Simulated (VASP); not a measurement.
# AgPt3 (Pm-3m) in VASP: single point with r2SCAN

Aim: the single point of AgPt3 with r2SCAN.

Program: VASP 6.6.1. These are calculated values, not measurements. Logs are shortened: lines on timing, memory, paths and dates and some standing lists are left out, and cuts for length are marked.

## Step 1: The cell of the first run

It takes space group Pm-3m (No. 221, cubic). The conventional cell has a = 3.915 Å, b = 3.915 Å, c = 3.915 Å, α = 90.00°, β = 90.00°, γ = 90.00°. Ag (site symmetry m-3m) has 12 Pt at 2.77 Å within 3.6 Å. Pt (site symmetry 4/mmm) has 4 Ag at 2.77 Å and 8 Pt at 2.77 Å within 3.6 Å.

## Step 2: Single point, r2SCAN

POSCAR

```
AgPt3
1.0
    3.9149833400      0.0000000000      0.0000000000
    0.0000000000      3.9149833400      0.0000000000
    0.0000000000      0.0000000000      3.9149833400
Ag Pt
1 3
Direct
    0.0000000000      0.0000000000      0.0000000000
    0.0000000000      0.5000000000      0.5000000000
    0.5000000000      0.0000000000      0.5000000000
    0.5000000000      0.5000000000      0.0000000000
```

INCAR.step1

```
SYSTEM = AgPt3
PREC = Accurate ; ENCUT = 690
ISMEAR = -1 ; SIGMA = 0.1
LREAL = .FALSE. ; LASPH = .TRUE.
NELM = 120 ; NBANDS = 44
GGA = PE ; ALGO = Normal
EDIFF = 1E-5 ; LWAVE = .TRUE.
LCHARG = .FALSE. ; GGA_COMPAT = .FALSE.
```

INCAR.step2

```
SYSTEM = AgPt3
PREC = Accurate ; ENCUT = 690
EDIFF = 1E-6 ; ISMEAR = -1
SIGMA = 0.1 ; LREAL = .FALSE.
LASPH = .TRUE. ; NELM = 120
ALGO = Normal ; ISIF = 2
LWAVE = .FALSE. ; LCHARG = .FALSE.
METAGGA = R2SCAN ; LMIXTAU = .TRUE.
NBANDS = 44 ; ISTART = 1
GGA_COMPAT = .FALSE.
```

KPOINTS

```
regular mesh
0
G
  9 9 9
  0 0 0
```

Potentials or basis: VASP PAW PBE potentials, release 64 (Ag_sv_GW, Pt_sv_GW).

Started as:

```bash
cat potpaw_PBE.64/Ag_sv_GW/POTCAR potpaw_PBE.64/Pt_sv_GW/POTCAR > POTCAR
cp INCAR.step1 INCAR
mpirun -np 1 vasp_std > vasp.out
cp INCAR.step2 INCAR
mpirun -np 1 vasp_std > vasp.out
```

OUTCAR:

```text
SYSTEM = AgPt3
   PREC = Accurate
   ENCUT = 690
   EDIFF = 1E-6
   ISMEAR = -1
   LREAL = .FALSE.
   LASPH = .TRUE.
   NELM = 120
   ISIF = 2
   METAGGA = R2SCAN
   ISTART = 1

 ion  position               nearest neighbor table
   1  0.000  0.000  0.000-   2 2.77   3 2.77   4 2.77   2 2.77   3 2.77   2 2.77   4 2.77   2 2.77
                             3 2.77   4 2.77   3 2.77   4 2.77
   2  0.000  0.500  0.500-   1 2.77   3 2.77   4 2.77   1 2.77   4 2.77   1 2.77   3 2.77   1 2.77
                             3 2.77   4 2.77   4 2.77   3 2.77
   3  0.500  0.000  0.500-   1 2.77   2 2.77   4 2.77   1 2.77   4 2.77   2 2.77   4 2.77   4 2.77
                             1 2.77   2 2.77   1 2.77   2 2.77
   4  0.500  0.500  0.000-   1 2.77   2 2.77   3 2.77   2 2.77   3 2.77   1 2.77   3 2.77   3 2.77
                             1 2.77   2 2.77   2 2.77   1 2.77

  LATTYP: Found a simple cubic cell.
 ALAT       =     3.9149833400

  Lattice vectors:

 A1 = (   3.9149833400,   0.0000000000,   0.0000000000)
 A2 = (   0.0000000000,   3.9149833400,   0.0000000000)
 A3 = (   0.0000000000,   0.0000000000,   3.9149833400)

Analysis of symmetry for initial positions (statically):
=====================================================================
 Subroutine PRICEL returns:
 Original cell was already a primitive cell.

 Routine SETGRP: Setting up the symmetry group for a
 simple cubic supercell.

 Subroutine GETGRP returns: Found 48 space group operations
 (whereof 48 operations were pure point group operations)
 out of a pool of 48 trial point group operations.

The static configuration has the point symmetry O_h .

Analysis of symmetry for dynamics (positions and initial velocities):
=====================================================================
 Subroutine PRICEL returns:
 Original cell was already a primitive cell.

 Routine SETGRP: Setting up the symmetry group for a
 simple cubic supercell.

 Subroutine GETGRP returns: Found 48 space group operations
 (whereof 48 operations were pure point group operations)
 out of a pool of 48 trial point group operations.

The dynamic configuration has the point symmetry O_h .

 Subroutine INISYM returns: Found 48 space group operations
 (whereof 48 operations are pure point group operations),
 and found     1 'primitive' translations

----------------------------------------------------------------------------------------

                                     Primitive cell

  volume of cell :      60.0053

  direct lattice vectors                    reciprocal lattice vectors
     3.914983340  0.000000000  0.000000000     0.255428929  0.000000000  0.000000000
     0.000000000  3.914983340  0.000000000     0.000000000  0.255428929  0.000000000
     0.000000000  0.000000000  3.914983340     0.000000000  0.000000000  0.255428929

  length of vectors
     3.914983340  3.914983340  3.914983340     0.255428929  0.255428929  0.255428929

  position of ions in fractional coordinates (direct lattice)
     0.000000000  0.000000000  0.000000000
     0.000000000  0.500000000  0.500000000
     0.500000000  0.000000000  0.500000000
     0.500000000  0.500000000  0.000000000

  ion indices of the primitive-cell ions
   primitive index   ion index
                 1           1
                 2           2
                 3           3
                 4           4

----------------------------------------------------------------------------------------

 KPOINTS: regular mesh

Automatic generation of k-mesh.
 Grid dimensions read from file:
 generate k-points for:    9    9    9

 Generating k-lattice:

  Cartesian coordinates                     Fractional coordinates (reciprocal lattice)
     0.028380992  0.000000000  0.000000000     0.111111111  0.000000000  0.000000000
     0.000000000  0.028380992  0.000000000     0.000000000  0.111111111  0.000000000
     0.000000000  0.000000000  0.028380992     0.000000000  0.000000000  0.111111111

  Length of vectors
     0.028380992  0.028380992  0.028380992

  Shift w.r.t. Gamma in fractional coordinates (k-lattice)
     0.000000000  0.000000000  0.000000000

 Subroutine IBZKPT returns following result:
 ===========================================

 Found     35 irreducible k-points:

 Following reciprocal coordinates:
            Coordinates               Weight
  0.000000  0.000000  0.000000      1.000000
  0.111111  0.000000  0.000000      6.000000
  0.222222  0.000000  0.000000      6.000000
  0.333333  0.000000  0.000000      6.000000
  0.444444  0.000000  0.000000      6.000000
  0.111111  0.111111  0.000000     12.000000
[... 16 lines left out ...]
  0.333333  0.333333  0.111111     24.000000
  0.444444  0.333333  0.111111     48.000000
 [... further k-points ...]
   k-points           NKPTS =     35   k-points in BZ     NKDIM =     35   number of bands    NBANDS=     44
   number of dos      NEDOS =    301   number of ions     NIONS =      4
   total plane-waves  NPLWV =  46656
   dimension x,y,z NGX =    36 NGY =   36 NGZ =   36
   dimension x,y,z NGXF=    72 NGYF=   72 NGZF=   72
   ions per type =               1   3
   NGX,Y,Z   is equivalent  to a cutoff of  15.29, 15.29, 15.29 a.u.
   NGXF,Y,Z  is equivalent  to a cutoff of  30.57, 30.57, 30.57 a.u.
 SYSTEM =  AgPt3
   PREC   = accura    normal or accurate (medium, high low for compatibility)
   ISTART =      1    job   : 0-new  1-cont  2-samecut
   ICHARG =      0    charge: 1-file 2-atom 10-const
   ISPIN  =      1    spin polarized calculation?
   LNONCOLLINEAR =      F non collinear calculations
   LSORBIT =      F    spin-orbit coupling
   LASPH  =      T    aspherical Exc in radial PAW
   ENCUT  =  690.0 eV  50.71 Ry    7.12 a.u.   8.39  8.39  8.39*2*pi/ulx,y,z
   NELM   =    120;   NELMIN=  2; NELMDL=  0     # of ELM steps
   EDIFF  = 0.1E-05   stopping-criterion for ELM
   LREAL  =      F    real-space projection
   EDIFFG = 0.1E-04   stopping-criterion for IOM
   NSW    =      0    number of steps for IOM
   IBRION =     -1    ionic relax: 0-MD 1-quasi-New 2-CG
   NFREE  =      0    steps in history (QN), initial steepest desc. (CG)
   ISIF   =      2    stress and relaxation
   ISYM   =      2    0-nonsym 1-usesym 2-fastsym
   POTIM  = 0.5000    time-step for ionic-motion
   TEBEG  =    0.0;   TEEND  =   0.0 temperature during run
   PSTRESS=    0.0 pullay stress
   NELECT =      73.0000    total number of electrons
   NUPDOWN=      -1.0000    fix difference up-down
   EMIN   =  10.00;   EMAX   =-10.00  energy-range for DOS
   EFERMI =   0.00;   METHOD = LEGACY
   ISMEAR =    -1;   SIGMA  =   0.10  broadening in eV -4-tet -1-fermi 0-gaus
   EFERMI_NEDOS =   21; number of points for ismear=-14 and -15
   IALGO  =     38    algorithm
   IMIX   =      4    mixing-type and parameters
     AMIX     =   0.40;   BMIX     =  1.00
     AMIX_MAG =   1.60;   BMIX_MAG =  1.00
  volume/ion in A,a.u.               =      15.00       101.23
  Fermi-wavevector in a.u.,A,eV,Ry     =   1.747642  3.302565 41.555640  3.054253
  Thomas-Fermi vector in A             =   2.818903
   LORBIT       =      0    0 simple, 1 ext, 2 COOP (PROOUT), +10 PAW based schemes
   METAGGA = R2SCAN    functional components
   LHFCALC =     F    Hartree Fock is set to
   AEXX    =    0.0000 exact exchange contribution
   IVDW    =     0    specifies the selected vdW correction
   LEPSILON=     F    determine dielectric tensor
   LRPA    =     F    only Hartree local field effects (RPA)
 non-spin polarized calculation
  energy-cutoff  :      690.00
  volume of cell :       60.01
 maximum number of plane-waves:      2517
 NGX is ok and might be reduce to    36
   NGX = 17   NGY = 17   NGZ = 17

 number of electron      73.0000011 magnetization

 Free energy of the ion-electron system (eV)
  ---------------------------------------------------
  ext. energy  EPLUGINS =         0.00000000
  ---------------------------------------------------
  free energy    TOTEN  =      -173.48701783 eV

  energy without entropy =     -173.38501052  energy(sigma->0) =     -173.43601417

 E-fermi :   9.8436     XC(G=0): -15.0184

 val. band max:        9.8089495308   @ k =   0.3333   0.1111   0.1111
 cond. band min:       9.8472560720   @ k =   0.4444   0.4444   0.3333
 fundamental gap:      0.0383065412
 Fermi energy:         9.8436274213

 k-point     1 :       0.0000    0.0000    0.0000
  band No.  band energies     occupation
      1     -90.5377      2.00000
      2     -90.4990      2.00000
      3     -90.4990      2.00000
      4     -84.5401      2.00000
      5     -47.1693      2.00000
      6     -47.1693      2.00000
[... 36 lines left out ...]
     43      20.5849      0.00000
     44      21.9583      0.00000

 k-point     2 :       0.1111    0.0000    0.0000
  band No.  band energies     occupation
      1     -90.5366      2.00000
      2     -90.4999      2.00000
      3     -90.4989      2.00000
      4     -84.5401      2.00000
      5     -47.1690      2.00000
      6     -47.1690      2.00000
[... 36 lines left out ...]
     43      20.9478      0.00000
     44      21.9364      0.00000

 k-point     3 :       0.2222    0.0000    0.0000
  band No.  band energies     occupation
      1     -90.5336      2.00000
      2     -90.5028      2.00000
      3     -90.4988      2.00000
      4     -84.5401      2.00000
      5     -47.1683      2.00000
      6     -47.1683      2.00000
[... 36 lines left out ...]
     43      21.4204      0.00000
     44      21.4205      0.00000

 k-point     4 :       0.3333    0.0000    0.0000
  band No.  band energies     occupation
      1     -90.5293      2.00000
      2     -90.5070      2.00000
      3     -90.4988      2.00000
      4     -84.5401      2.00000
      5     -47.1674      2.00000
      6     -47.1674      2.00000
[... 882 lines left out ...]
     43      21.9391      0.00000
     44      22.5097      0.00000

 k-point    23 :       0.3333    0.3333    0.1111
  band No.  band energies     occupation
      1     -90.5221      2.00000
      2     -90.5085      2.00000
      3     -90.5046      2.00000
      4     -84.5401      2.00000
      5     -47.1696      2.00000
      6     -47.1682      2.00000
[... 36 lines left out ...]
     43      20.2118      0.00000
     44      21.9797      0.00000

 k-point    24 :       0.4444    0.3333    0.1111
  band No.  band energies     occupation
      1     -90.5185      2.00000
      2     -90.5110      2.00000
      3     -90.5055      2.00000
      4     -84.5401      2.00000
      5     -47.1694      2.00000
      6     -47.1688      2.00000
[... 36 lines left out ...]
     43      21.2768      0.00000
     44      22.4090      0.00000

 [... further k-points ...]

------------------------ aborting loop because EDIFF is reached ----------------------------------------

  FORCE on cell =-STRESS in cart. coord.  units (eV):
  Direction    XX          YY          ZZ          XY          YZ          ZX
  --------------------------------------------------------------------------------------
  -------------------------------------------------------------------------------------
  Total        3.6518924      3.6518924      3.6518924     -0.0000000      0.0000000      0.0000000
  in kB       97.5076753     97.5076753     97.5076753     -0.0000000      0.0000000      0.0000000
  external PRESSURE =      97.5076753 kB  Pullay stress =       0.0000000 kB

 VOLUME and BASIS-vectors are now :
 -----------------------------------------------------------------------------
  energy-cutoff  :      690.00
  volume of cell :       60.01
      direct lattice vectors                 reciprocal lattice vectors
     3.914983340  0.000000000  0.000000000     0.255428929  0.000000000  0.000000000
     0.000000000  3.914983340  0.000000000     0.000000000  0.255428929  0.000000000
     0.000000000  0.000000000  3.914983340     0.000000000  0.000000000  0.255428929

 POSITION                                       TOTAL-FORCE (eV/Angst)
 -----------------------------------------------------------------------------------
      0.00000      0.00000      0.00000         0.000000      0.000000      0.000000
      0.00000      1.95749      1.95749         0.000000      0.000000      0.000000
      1.95749      0.00000      1.95749         0.000000      0.000000      0.000000
      1.95749      1.95749      0.00000         0.000000      0.000000      0.000000
 -----------------------------------------------------------------------------------
    total drift:                                0.000000      0.000000      0.000000

  FREE ENERGIE OF THE ION-ELECTRON SYSTEM (eV)
  ---------------------------------------------------
  free  energy   TOTEN  =      -173.4870178310 eV

  energy  without entropy=     -173.3850105166  energy(sigma->0) =     -173.43601417
```

Run time: 12 min. Hardware: 1 thread of Intel Xeon Platinum 8375C at 2.90GHz (Ice Lake), shared host; peak memory 0.3 GiB.

Results:

```
Free energy            : -173.4870 eV
Pressure               : 9.8 GPa
Band gap on the k mesh : zero (an odd number of electrons rules out a gap without spin polarisation)
```

Levels at points of the mesh, in eV from the Fermi level:
| k point | band 34 | band 35 | band 36 | band 37 | band 38 | band 39 |
| --- | --- | --- | --- | --- | --- | --- |
| (0.00, 0.00, 0.00) | 0.27 | 0.80 | 0.80 | 0.80 | 2.23 | 2.23 |

Caveat: the cell stands under pressure; the PAW data sets were made with another functional, which shifts forces and pressure a little; spin-orbit coupling is left out, which moves the levels of the heavy elements.

The gap in the log of VASP goes by the Fermi energy; the results here count the filled bands.